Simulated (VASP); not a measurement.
Wanted: the native input for a VASP 6.6.1 run.

| Property | Result |
| --- | --- |
| Task | single point |
| Functional | PBEsol |
| Potentials or basis | VASP PAW PBE potentials, release 64 (Sr_sv, Mg) |
| Cutoff | 520 eV |
| k mesh | 6 × 6 × 6 |
| Occupations | fermi-dirac, width 0.15 eV |
| Spin | no spin polarisation |
| Dipole correction | no |
| Further INCAR settings | ALGO = Normal; EDIFF = 1e-06; NBANDS = 13 |

The structure of SrMg lies in POSCAR:

```
SrMg
1.0
    4.1903180000      0.0000000000      0.0000000000
    0.0000000000      4.1903180000      0.0000000000
    0.0000000000      0.0000000000      4.1903180000
Sr Mg
1 1
Direct
    0.5000000000      0.5000000000      0.5000000000
    0.0000000000      0.0000000000      0.0000000000
```

The input as run:

INCAR

```
ALGO     = Normal         # electronic algorithm
EDIFF    = 1E-6           # SCF threshold, eV
ENCUT    = 520            # plane-wave cutoff, eV
GGA      = PS             # functional
ISIF     = 2              # what is computed and relaxed
ISMEAR   = -1             # smearing method
LASPH    = T              # aspherical terms in the spheres
LCHARG   = T              # write CHGCAR
LELF     = T              # ELF
LREAL    = F              # projectors in reciprocal space
LVHAR    = T            
LWAVE    = F              # write WAVECAR
NBANDS   = 13             # bands
NELM     = 60             # most SCF steps
PREC     = Accurate       # precision mode
SIGMA    = 0.15           # smearing width, eV
```

KPOINTS

```
k-points
0
Gamma
  6 6 6
```

Potentials or basis: VASP PAW PBE potentials, release 64 (Sr_sv, Mg).

Command:

```bash
$ cat potpaw_PBE.64/Sr_sv/POTCAR potpaw_PBE.64/Mg/POTCAR > POTCAR
$ mpirun -np 1 vasp_std > vasp.out
```

Results of the run:

```json
{
 "Pressure": "-0.8 GPa",
 "Band gap on the k mesh": "zero (band 6 reaches 2.63 eV, above the bottom of band 7 at 1.26 eV)"
}
```

Caveat: the PAW data sets were made with another functional, which shifts forces and pressure a little.

It took 11 s on 1 thread of Intel(R) Xeon(R) Platinum 8375C CPU @ 2.90GHz (Ice Lake), on a shared host, peak memory 0.18 GiB.
